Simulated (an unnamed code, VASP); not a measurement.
**Cross-check of InP between VASP and the unnamed code**

Wanted: the spread between two codes on one cell, functional and k mesh. The cell is taken from a series of runs on this material, whose earlier steps may have relaxed, scaled, displaced or heated it; both programs get it as it stands.

Calculated with the unnamed code; plane waves, with VASP 6.6.1 beside it; r2SCAN.

## Step 1: The structure

Symmetry: F-43m, No. 216, cubic system. Conventional cell: a = 5.861 Å, b = 5.861 Å, c = 5.861 Å, α = 90.00°, β = 90.00°, γ = 90.00°. In has 4 P at 2.54 Å nearest. Nearest to P lie 4 In at 2.54 Å. Farther neighbours are not listed.

Coordinates:

```cif
data_structure
_symmetry_space_group_name_H-M 'F-43m'
_symmetry_Int_Tables_number 216
_cell_length_a 5.8610
_cell_length_b 5.8610
_cell_length_c 5.8610
_cell_angle_alpha 90.000
_cell_angle_beta 90.000
_cell_angle_gamma 90.000
_cell_volume 201.33
loop_
_atom_site_label
_atom_site_type_symbol
_atom_site_symmetry_multiplicity
_atom_site_Wyckoff_symbol
_atom_site_fract_x
_atom_site_fract_y
_atom_site_fract_z
_atom_site_occupancy
In1 In 4 a 0.00000 0.00000 0.00000 1
P1 P 4 d 0.75000 0.75000 0.75000 1
```

## Step 2: VASP: single point, r2SCAN, pair 1

With cell and atoms fixed, the geometry can't cause a difference; cores, projectors, grids and the points listed under the comparison can.

Lines of VASP's logs that name or quote its potential files are left out.

The input, INCAR:

```
SYSTEM = InP
PREC = Accurate
ENCUT = 440
EDIFF = 1E-06
NELM = 120
ISMEAR = 0
SIGMA = 0.01
LREAL = .FALSE.
ALGO = Normal
METAGGA = R2SCAN
LASPH = .TRUE.
NBANDS = 15
LORBIT = 11
LWAVE = .FALSE.
LCHARG = .FALSE.
ISIF = 2
GGA_COMPAT = .FALSE.
EFERMI = MIDGAP
LMIXTAU = .TRUE.
KPAR = 2
```

The input, POSCAR:

```
InP
1.0
   -2.0721764208     -2.9304999979      2.0721764208
    2.0721764208     -2.9304999979      2.0721764208
    0.0000000000      0.0000000000      4.1443528415
In P
1 1
Direct
    0.0000000000      0.0000000000      0.0000000000
    0.7500000000      0.7500000000      0.7500000000
```

The input, KPOINTS:

```
Automatic mesh
0
Gamma
6 6 6
0 0 0
```

The projector-augmented-wave data sets are In_d and P (PBE family, release 64).

On the command line:

```sh
mpirun -np 2 vasp_std
```

Numbers of over 12 decimals in the logs are rounded to 6 here.

The program printed:

```text
[banner, memory and clock lines left out]
running    2 mpi-ranks, on    1 nodes
 distrk:  each k-point on    1 cores,    2 groups
 distr:  one band on    1 cores,    1 groups

 POSCAR found type information on POSCAR InP
 POSCAR found :  2 types and       2 ions
|                                                                             |
|               ----> ADVICE to this user running VASP <----                  |
|                                                                             |
|     You enforced a specific xc type in the INCAR file but a different       |
|     [... a line on the potential file left out ...]
|     I HOPE YOU KNOW WHAT YOU ARE DOING!                                     |
|                                                                             |

 LDA part: xc-table for (None), standard interpolation
 POSCAR, INCAR and KPOINTS ok, starting setup
 FFT: planning ... GRIDC
 FFT: planning ... GRID_SOFT
 FFT: planning ... GRID
 WAVECAR not read
 entering main loop
       N       E                     dE             d eps       ncg     rms          rms(c)
DAV:   1     0.826213482369E+02    0.82621E+02   -0.77756E+03   480   0.122E+03
DAV:   2    -0.284669927385E+02   -0.11109E+03   -0.10741E+03   529   0.296E+02
DAV:   3    -0.356819203155E+02   -0.72149E+01   -0.71818E+01   627   0.776E+01
DAV:   4    -0.358814886592E+02   -0.19957E+00   -0.19951E+00   679   0.138E+01
DAV:   5    -0.358873955494E+02   -0.59069E-02   -0.59068E-02   674   0.194E+00    0.754E+00
DAV:   6    -0.322739855145E+02    0.36134E+01   -0.20914E+00   599   0.339E+01    0.403E+00
DAV:   7    -0.322969223163E+02   -0.22937E-01   -0.64085E-01   550   0.110E+01    0.246E+00
DAV:   8    -0.322140268617E+02    0.82895E-01   -0.31375E-01   480   0.687E+00    0.138E+00
DAV:   9    -0.322407743379E+02   -0.26747E-01   -0.29831E-01   494   0.550E+00    0.566E-01
DAV:  10    -0.321868148497E+02    0.53959E-01   -0.54373E-02   480   0.229E+00    0.197E-01
DAV:  11    -0.322813199531E+02   -0.94505E-01   -0.54223E-02   480   0.214E+00    0.132E-01
DAV:  12    -0.322800734579E+02    0.12465E-02   -0.19136E-03   678   0.451E-01    0.842E-02
DAV:  13    -0.322818783978E+02   -0.18049E-02   -0.11170E-03   501   0.325E-01    0.752E-02
DAV:  14    -0.322808474722E+02    0.10309E-02   -0.30258E-04   522   0.224E-01    0.388E-02
DAV:  15    -0.322818459072E+02   -0.99843E-03   -0.33821E-04   480   0.199E-01    0.207E-02
DAV:  16    -0.322818799649E+02   -0.34058E-04   -0.21189E-05   606   0.448E-02    0.143E-02
DAV:  17    -0.322818801968E+02   -0.23186E-06   -0.70310E-07   487   0.733E-03
   1 F= -.32281880E+02 E0= -.32281880E+02  d E =0.000000E+00
```

From OUTCAR (step 2):

```text
ion  position               nearest neighbor table
   1  0.000  0.000  0.000-   2 2.54   2 2.54   2 2.54   2 2.54
   2  0.750  0.750  0.750-   1 2.54   1 2.54   1 2.54   1 2.54

  LATTYP: Found a face centered cubic cell.
 ALAT       =     5.8609999958

 Subroutine GETGRP returns: Found 24 space group operations
 (whereof 24 operations were pure point group operations)

The static configuration has the point symmetry T_d .

 Found     16 irreducible k-points:

   k-points           NKPTS =     16   k-points in BZ     NKDIM =     16   number of bands    NBANDS=     15

   dimension x,y,z NGX =    28 NGY =   28 NGZ =   28
   dimension x,y,z NGXF=    56 NGYF=   56 NGZF=   56

   ENCUT  =  440.0 eV  32.34 Ry    5.69 a.u.   7.09  7.09  7.09*2*pi/ulx,y,z

   NELECT =      18.0000    total number of electrons

 k-points in reciprocal lattice and weights: Automatic mesh
   0.00000000  0.00000000  0.00000000       0.005
   0.16666667  0.00000000  0.00000000       0.037
   0.33333333 -0.00000000  0.00000000       0.037
   0.50000000  0.00000000  0.00000000       0.019
   0.16666667  0.16666667  0.00000000       0.028
   0.33333333  0.16666667  0.00000000       0.111
   0.50000000  0.16666667  0.00000000       0.111
  -0.33333333  0.16666667  0.00000000       0.111
  -0.16666667  0.16666667  0.00000000       0.056
[...]
-0.33333333  0.33333333  0.16666667       0.111
  -0.33333333  0.50000000  0.16666667       0.056

 average (electrostatic) potential at core
       1-101.2265       2 -85.7213

 E-fermi :   5.6016

 k-point     1 :       0.0000    0.0000    0.0000
  band No.  band energies     occupation
    ...
      5      -9.4658      2.00000
      6      -6.9831      2.00000
      7       5.0176      2.00000
      8       5.0176      2.00000
      9       5.0176      2.00000
     10       6.1856      0.00000
     11       9.4551      0.00000
     12       9.4552      0.00000
     13       9.4552      0.00000
     14      14.1376      0.00000
    ...

 k-point     2 :       0.1667    0.0000    0.0000
  band No.  band energies     occupation
    ...
      5      -9.4653      2.00000
      6      -6.6521      2.00000
      7       2.8494      2.00000
      8       4.7036      2.00000
      9       4.7036      2.00000
     10       7.2136      0.00000
     11       9.8931      0.00000
     12       9.9120      0.00000
     13       9.9120      0.00000
     14      14.0837      0.00000
    ...

 k-point     3 :       0.3333   -0.0000    0.0000
  band No.  band energies     occupation
    ...
      5      -9.4589      2.00000
      6      -5.8035      2.00000
      7       0.3525      2.00000
      8       4.2125      2.00000
      9       4.2125      2.00000
     10       7.0458      0.00000
     11      10.2487      0.00000
     12      10.2487      0.00000
     13      11.7609      0.00000
     14      14.4228      0.00000
    ...

  Total        0.5128272      0.5128272      0.5128272      0.0000000     -0.0000000      0.0000000
  in kB       16.3239951     16.3239951     16.3239951      0.0000000     -0.0000000      0.0000000
  external PRESSURE =      16.3239951 kB  Pullay stress =       0.0000000 kB

  energy-cutoff  :      440.00
  volume of cell :       50.33
      direct lattice vectors                 reciprocal lattice vectors
    -2.072176421 -2.930499998  2.072176421    -0.241292196 -0.170619348  0.000000000
     2.072176421 -2.930499998  2.072176421     0.241292196 -0.170619348  0.000000000
     0.000000000  0.000000000  4.144352841     0.000000000  0.170619348  0.241292196

 POSITION                                       TOTAL-FORCE (eV/Angst)
 -----------------------------------------------------------------------------------
      0.00000      0.00000      0.00000        -0.000000     -0.000000     -0.000000
      0.00000     -4.39575      6.21653         0.000000      0.000000      0.000000
 -----------------------------------------------------------------------------------
    total drift:                               -0.000000     -0.000000      0.000000

  FREE ENERGIE OF THE ION-ELECTRON SYSTEM (eV)
  ---------------------------------------------------
  free  energy   TOTEN  =       -32.2818801968 eV

  energy  without entropy=      -32.2818801968  energy(sigma->0) =      -32.28188020

 total charge
# of ion       s       p       d       tot
------------------------------------------
    1        0.816   0.806   9.904  11.526
    2        1.015   1.521   0.000   2.536
--------------------------------------------------
tot          1.832   2.326   9.904  14.062

[... 3 further parts left out ...]
```

The run ends at a pressure of 1.63 GPa.

## Step 3: unnamed code: single point, r2SCAN, pair 1

The unnamed code runs on its default PAW (the set named soft_2) files.

The same cell, functional and mesh now go to the unnamed code, which takes its cutoff from its data sets.

The input, input.yaml:

```yaml
crystal:
  lattice:
    - [-2.0721764208, -2.9304999979, 2.0721764208]
    - [2.0721764208, -2.9304999979, 2.0721764208]
    - [0.0, 0.0, 4.1443528415]
  atoms:
    - { symbol: In, position: [0.0, 0.0, 0.0] }
    - { symbol: P, position: [0.75, 0.75, 0.75] }
kpoints:
  mp_grid: { grid: [6, 6, 6] }
hamiltonian:
  xc: r2scan
scf:
  occupations: { method: fixed }
  n_extra_bands: 30
output:
  wannier:
    kmesh: [12, 12, 12]
    projections:
      - { species: In, l: s, shell: 5 }
      - { species: In, l: p, shell: 5 }
      - { species: P, l: p, shell: 3 }
    minimise: false
    seedname: w
    disentanglement: { window: [0.79, 18.26], frozen_window: [0.79, 10.99] }
```

On the command line:

```sh
dft run input.yaml --threads 14 --pin off --max-ram 73728MiB --backend cpu --events-out ev --progress --plain --runs-dir out
```

The program printed:

```text
scf.n_extra_bands = 30 over 9 filled bands (N_el = 18.0): the run solves 39 bands
Engine: dft, aarch64-unknown-linux-gnu
Pseudopotentials: kind: paw
Pseudopotential: In, paw, valence charge 13, recommended cutoff 500 eV (meta_gga), In.paw
Pseudopotential: P, paw, valence charge 5, recommended cutoff 500 eV (meta_gga), P.paw
Functional definition: r2SCAN
  parameter k0 = 0.174
  parameter k1 = 0.065
  parameter a1 = 4.9479
  exchange = r2scan_x(k0 = k0, k1 = k1, a1 = a1)
  correlation = r2scan_c
Crystal: 2 atoms, lattice volume = 50.333 Å³
Basis set: ecut = 500 eV, 1243 PW (Γ), exchange–correlation on 128×128×128 points (64 copies of the dense FFT grid, shifted against one another)
Bands: 39, of which v1, the nominal top of the filled ones, is band 9 counted from 1 (8 counted from 0)
Symmetry: 24 space group operations
Space group: F-43m (ITA 216), of the structure as read, at distance tolerance 3.7e-5 Å
k-points: 16 of 216 (time reversal used)
Non-local potential: In, projectors of the file, l = 0: 2, l = 1: 2, l = 2: 2, l = 3: 2
Non-local potential: P, projectors of the file, l = 0: 2, l = 1: 2, l = 2: 2
PAW form: soft (Blöchl's): semilocal exchange-correlation on the pseudo side does not see the compensation charge
PAW frozen core: In, regenerated for the run's functional (the file was generated under x = pbe(κ = 0.804, μ = 0.219515), c = pbe(β = 0.066725))
PAW frozen core: P, regenerated for the run's functional (the file was generated under x = pbe(κ = 0.804, μ = 0.219515), c = pbe(β = 0.066725))
PAW one-centre angular grid: In, 590 points (default); XC on 289 of its mesh's 2783 points in the sphere
PAW one-centre angular grid: P, 302 points (default); XC on 160 Gauss nodes
Initial density: superposition of atomic densities (neutral atoms: chi_scale 0, normalization atom), corrected by the library's trained network
Initial wavefunctions: pseudopotential atomic-orbital guess
Functional: x = r2scan, c = r2scan; τ floored in thin density (d = 2e-4 eV/Å³)
SCF iter   1: F=—  HF=-6371.714232 eV  |F-HF|=—  |Δ(HF+E_count)|=         —  Δρ=7.04e-3  dr2=1.83e-2  dr2_τ=1.13e-2  ethr=1.77e-3  ⟨swp⟩=4.9  Hψ=2350  notcnv=0  defer=442
preconditioner: auto → none  [insulator: Δε(μ)=1.105 eV  Ē_g=31.533 eV  n_scr=14 (ndim 8)  ℏωp=22.2 eV  f_vac=0.019  ε∞_Penn≈1.5]
SCF iter   2: F=—  HF=-6371.722861 eV  |F-HF|=—  |Δ(HF+E_count)|=   8.63e-3  Δρ=1.85e-3  dr2=2.05e-3  dr2_τ=1.18e-4  ethr=1.02e-4  ⟨swp⟩=2.6  Hψ=924  notcnv=0  defer=442
SCF iter   3: F=—  HF=-6371.722821 eV  |F-HF|=—  |Δ(HF+E_count)|=   4.01e-5  Δρ=1.11e-3  dr2=3.68e-4  dr2_τ=1.04e-5  ethr=1.14e-5  ⟨swp⟩=3.3  Hψ=411  notcnv=0  defer=444
SCF iter   4: F=—  HF=-6371.722924 eV  |F-HF|=—  |Δ(HF+E_count)|=   1.03e-4  Δρ=3.65e-4  dr2=3.85e-5  dr2_τ=6.28e-7  ethr=2.04e-6  ⟨swp⟩=2.8  Hψ=297  notcnv=0  defer=442
SCF iter   5: F=—  HF=-6371.722921 eV  |F-HF|=—  |Δ(HF+E_count)|=   2.54e-6  Δρ=5.77e-5  dr2=1.02e-6  dr2_τ=2.29e-8  ethr=2.14e-7  ⟨swp⟩=2.2  Hψ=374  notcnv=0  defer=412
SCF iter   6: F=-6371.722922 eV  HF=-6371.722922 eV  |F-HF|=7.15e-9  |Δ(HF+E_count)|=   1.29e-7  Δρ=9.09e-6  dr2=2.48e-8  dr2_τ=7.46e-10  ethr=5.56e-10  ⟨swp⟩=11.6  Hψ=4807  notcnv=0
SCF 1 converged in 6 iterations: F = -6371.722922 eV  dr2 = 2.48e-8
  greatest PAW one-centre occupation: 0.981 electrons in one spin orbital (limit 2), on the In atom at site 0 (counted from 0), in its partial waves of l = 2
NSCF: frozen V_eff on 75 k-points
the Wannier pass solved 75 of the 1728 points of its mesh, and has the states at the others by symmetry: states obtained by the crystal's operations at points that were solved too leave a residual of 4.26e-13 eV (read by the count's bands and the next), within 5.56e-6 eV
SCF converged after 6 iterations
Free energy (F): -6371.722922 eV
Harris-Foulkes:  -6371.722922 eV  (|F-HF|=7.15e-9)
Internal energy: -6371.722922 eV  (E = F + TS)
E sigma→0 (E₀):  -6371.722922 eV
Fermi energy:    6.822911 eV
--- Per-component energies (eV) ---
  E_band       = -61.644622
  E_kinetic    = 313.488008
  E_local      = -1399.787893  (includes V_loc(G=0)·N_el)
  E_nonlocal   = 401.611736
  E_hartree    = 553.350861
  E_xc         = -259.120736
  E_vxc        = -171.399508  (∫ρ·V_xc dr)
  E_paw        = -4761.431322  (= ΣΔE_a)
  E_vpaw       = -322.476504  (= ΣTr[D̂ρ^β])
  E_aug_tail   = 0.000008  (compensation charges beyond the density's cutoff)
  E_vtau       = 10.221822  (kinetic-family band-sum trace: ∫τ·v_τ [+ j·A + Jᵃ·Aᵃ] dr)
  E_ewald      = -1220.708287
  E_core_change = 0.874704  (= ΣΔE_core)
  E_smearing   = -0.000000  (= −TS)
  E_closure    = 0.000000  (closes the sum)
  Σ components = -6371.722922   (vs F -6371.722922, Δ=0.00e0)
--- Band table (eV; the first three rows and the last of 16) ---
  k-point 0: bands = [... 5 lower, -5.1763, 6.8229, 6.8229, 6.8229, 7.9863, 11.2467, 11.2467, 11.2467, ... 26 higher]
  k-point 1: bands = [... 5 lower, -4.8466, 4.6541, 6.5089, 6.5089, 9.0124, 11.6910, 11.7025, 11.7025, ... 26 higher]
  k-point 2: bands = [... 5 lower, -4.0002, 2.1582, 6.0181, 6.0181, 8.8444, 12.0389, 12.0389, 13.5619, ... 26 higher]
  k-point 15: bands = [... 5 lower, -2.6347, 1.0625, 3.9131, 3.9498, 10.3820, 10.7831, 14.1026, 14.3585, ... 26 higher]
```

Run time: 5.2 s. Hardware: 14 threads of Arm Neoverse V2, shared host; peak memory 1.9 GiB.

Reading the cycles: dr2 is the Hartree energy of the density residual (eV), the measure of convergence; HF is the Harris–Foulkes estimate of the energy, which meets the free energy F at convergence.

## Step 4: Side by side

Known differences besides the potentials themselves: VASP keeps PBE cores, the unnamed code makes them for the functional; fixed occupations in the unnamed code, narrow Gaussian smearing in VASP; the cutoff is 500 eV in the unnamed code and 440 eV in VASP. Total energies have different zeros and are not compared.

The two programs side by side:

```tsv
quantity	unnamed code	VASP	difference
gap on the k mesh (eV)	1.163	1.168	-0.005
```

A gap on the mesh is an upper bound, since the band edges may lie between its points.

## Step 5: VASP: single point, r2SCAN, pair 2

A single point takes one fixed geometry, so differences don't come from the geometry; what else differs is listed under the comparison.

Changes to INCAR since step 2:

```diff
@@ -5,4 +5,4 @@
 NELM = 120
-ISMEAR = 0
-SIGMA = 0.01
+ISMEAR = -1
+SIGMA = 0.02
 LREAL = .FALSE.
```

POSCAR is that of step 2.

KPOINTS is that of step 2.

On the command line:

```sh
mpirun -np 2 vasp_std
```

The program printed:

```text
[banner, memory and clock lines left out]
running    2 mpi-ranks, on    1 nodes
[...]
[... a notice as in an earlier step ...]

 LDA part: xc-table for (None), standard interpolation
 POSCAR, INCAR and KPOINTS ok, starting setup
[...]
entering main loop
       N       E                     dE             d eps       ncg     rms          rms(c)
DAV:   1     0.826196638735E+02    0.82620E+02   -0.77756E+03   480   0.122E+03
DAV:   2    -0.284669927385E+02   -0.11109E+03   -0.10740E+03   529   0.296E+02
[... 7 cycles as in an earlier step ...]
DAV:  10    -0.321868148496E+02    0.53959E-01   -0.54373E-02   480   0.229E+00    0.197E-01
[... 2 cycles as in an earlier step ...]
DAV:  13    -0.322818783979E+02   -0.18049E-02   -0.11170E-03   501   0.325E-01    0.752E-02
[... 1 cycle as in an earlier step ...]
DAV:  15    -0.322818459072E+02   -0.99844E-03   -0.33821E-04   480   0.199E-01    0.207E-02
DAV:  16    -0.322818799648E+02   -0.34058E-04   -0.21189E-05   606   0.448E-02    0.143E-02
DAV:  17    -0.322818801967E+02   -0.23191E-06   -0.70310E-07   487   0.733E-03
   1 F= -.32281880E+02 E0= -.32281880E+02  d E =-.465882E-14
```

OUTCAR, selected parts (step 5):

```text
  Total        0.5128272      0.5128272      0.5128272     -0.0000000     -0.0000000      0.0000000
  in kB       16.3239954     16.3239954     16.3239954     -0.0000000     -0.0000000      0.0000000
  external PRESSURE =      16.3239954 kB  Pullay stress =       0.0000000 kB

 POSITION                                       TOTAL-FORCE (eV/Angst)
 -----------------------------------------------------------------------------------
      0.00000      0.00000      0.00000        -0.000000      0.000000     -0.000000
      0.00000     -4.39575      6.21653         0.000000     -0.000000      0.000000
 -----------------------------------------------------------------------------------
    total drift:                               -0.000000     -0.000000      0.000000

  FREE ENERGIE OF THE ION-ELECTRON SYSTEM (eV)
  ---------------------------------------------------
  free  energy   TOTEN  =       -32.2818801967 eV

  energy  without entropy=      -32.2818801967  energy(sigma->0) =      -32.28188020

[... 2 parts as in an earlier step ...]

[... 1 further part left out ...]
[key lines of the parts left out:]
E-fermi :   5.6016
```

The run ends at a pressure of 1.63 GPa.

[end of part 1 of 2]

[Lines on the potential files, build, host, timing and source positions are cut from VASP's logs without a mark.]

[Logs are printed without paths, hosts, clocks, repeated set-up lines and the standing remarks that a program may print on its own settings, such as how far it seeks lower states.]

[Hosts, paths, dates, database ids (printed as entryN), source tags and the programs' standing remarks are cut or masked in the printed files.]

[VASP runs that did not converge can be left out without a line of their own.]
